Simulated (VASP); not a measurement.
# Y7S8 (a cell with a defect): single point with PBE

Crystal: Y7S8 (a cell with a defect).

```
Y S
1.0
     0.00000    5.48440    5.48440
     5.48440    0.00000    5.48440
     5.48440    5.48440    0.00000
Y S
7 8
Direct
  0.96880 0.28133 0.28229
  0.25896 0.25189 0.73140
  0.25896 0.73043 0.25285
  0.28582 0.74721 0.74818
  0.74138 0.23356 0.78488
  0.74138 0.78392 0.23453
  0.72000 0.74721 0.74818
  0.00688 0.00944 0.01041
  0.00891 0.93062 0.55278
  0.00891 0.55181 0.93158
  0.99288 0.48420 0.48516
  0.47448 0.00944 0.01041
  0.50029 0.02113 0.47950
  0.50029 0.47853 0.02210
  0.53897 0.48420 0.48516
```

```json
{"Program": "VASP 6.6.1", "Task": "single point", "Functional": "PBE", "Potentials or basis": "VASP PAW PBE potentials, release 64 (Y_sv, S)", "Cutoff": "520 eV", "k mesh": "2 × 2 × 2", "Occupations": "fermi-dirac, width 0.1 eV", "Spin": "no spin polarisation", "Dipole correction": "no", "Further INCAR settings": "LREAL = Auto; ALGO = Normal; EDIFF = 1e-06; NBANDS = 76"}
```

- Pressure: 4.8 GPa
- Largest force: 0.026 eV/Å
- Band gap on the k mesh: none (metal or under the smearing width)

Forces in eV/Å, atoms in the order of the input:
```
Y   -0.021  0.000  0.000
Y   -0.001  0.011 -0.011
Y   -0.001 -0.011  0.011
Y   -0.001  0.019  0.019
Y    0.009 -0.004  0.004
Y    0.009  0.004 -0.004
Y   -0.001 -0.019 -0.019
S    0.001  0.007  0.007
S    0.003 -0.004  0.004
S    0.003  0.004 -0.004
S    0.008  0.006  0.006
S    0.001 -0.007 -0.007
S   -0.009  0.016 -0.016
S   -0.009 -0.016  0.016
S    0.008 -0.006 -0.006
```

Stress tensor (GPa, compression positive):
```
-1.02  0.00  0.00
 0.00  7.65 -4.05
 0.00 -4.05  7.65
```

Levels at points of the mesh, in eV from the Fermi level:
| k point | band 60 | band 61 | band 62 | band 63 | band 64 | band 65 |
| --- | --- | --- | --- | --- | --- | --- |
| (0.00, 0.00, 0.00) | -2.41 | -1.30 | -1.23 | -1.13 | -0.05 | 0.41 |
| (0.50, 0.00, 0.00) | -2.50 | -0.49 | -0.16 | 0.01 | 0.19 | 0.26 |
| (0.00, 0.50, 0.00) | -3.24 | -0.72 | -0.25 | -0.06 | 0.02 | 0.33 |
| (0.50, 0.50, 0.00) | -3.12 | -0.96 | -0.61 | 0.43 | 0.67 | 0.77 |
| (0.00, 0.50, 0.50) | -2.60 | -1.09 | 0.14 | 0.52 | 0.65 | 0.85 |

It took 3.9 min on 1 thread of Intel(R) Xeon(R) 6975P-C (Granite Rapids), with other jobs on the host, peak memory 0.51 GiB.

Caveat: the k mesh is coarse (spacing up to 0.50 Å⁻¹), so the values aren't converged.
